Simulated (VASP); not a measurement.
Set up this calculation in VASP 6.6.1, as the native input.

* Task: single point
* Functional: LDA
* Potentials or basis: VASP PAW LDA potentials, release 64 (Ba_sv, Al, Si, H)
* Cutoff: 520 eV
* k mesh: 9 × 9 × 6
* Occupations: gaussian, width 0.05 eV
* Spin: no spin polarisation
* Dipole correction: no
* Further INCAR settings: ALGO = Normal; EDIFF = 1e-06; NBANDS = 17

The structure of BaAlSiH lies in POSCAR:

```
BaAlSiH
1.0
    4.8218281164      0.0000000000      0.0000000000
   -2.4109140582      4.1758256415      0.0000000000
    0.0000000000      0.0000000000      5.2625520000
Ba Al Si H
1 1 1 1
Direct
    1.0000000000      0.0000000000      0.0004360000
    0.6666666667      0.3333333333      0.4652480000
    0.3333333333      0.6666666667      0.5423070000
    0.6666666667      0.3333333333      0.1349100000
```

The cell comes from a database or a generator and needn't be the stable form of this composition.

The cell isn't the ideal one: strain +0.1125 x Voigt [1, 1, 0, 0, 0, 0], atoms carried along.

These files were run (other wordings do the same):

INCAR

```
PREC = Accurate ; ENCUT = 520
EDIFF = 1E-6 ; ISMEAR = 0
SIGMA = 0.05 ; LREAL = F
LASPH = T ; NELM = 100
ALGO = Normal ; ISIF = 2
LWAVE = F ; LCHARG = F
GGA = CA ; NBANDS = 17
```

KPOINTS

```
regular mesh
0
Gamma
  9 9 6
```

Potentials or basis: VASP PAW LDA potentials, release 64 (Ba_sv, Al, Si, H).

The run is started by

```bash
$ cat potpaw_LDA.64/Ba_sv/POTCAR potpaw_LDA.64/Al/POTCAR potpaw_LDA.64/Si/POTCAR potpaw_LDA.64/H/POTCAR > POTCAR
$ mpirun -np 1 vasp_std > vasp.out
```

It gave:

```
Pressure               : -9.4 GPa
Largest force          : 0.070 eV/Å
Band gap on the k mesh : 0.19 eV, indirect (least direct gap 0.51 eV)
```

Caveat: spin-orbit coupling is left out, which moves the levels of the heavy elements; an odd mesh through Γ misses points on the zone boundary, where band edges often lie.

It took 46 s on 1 thread of Intel(R) Xeon(R) Platinum 8488C (Sapphire Rapids) (shared host), peak memory 0.27 GiB.
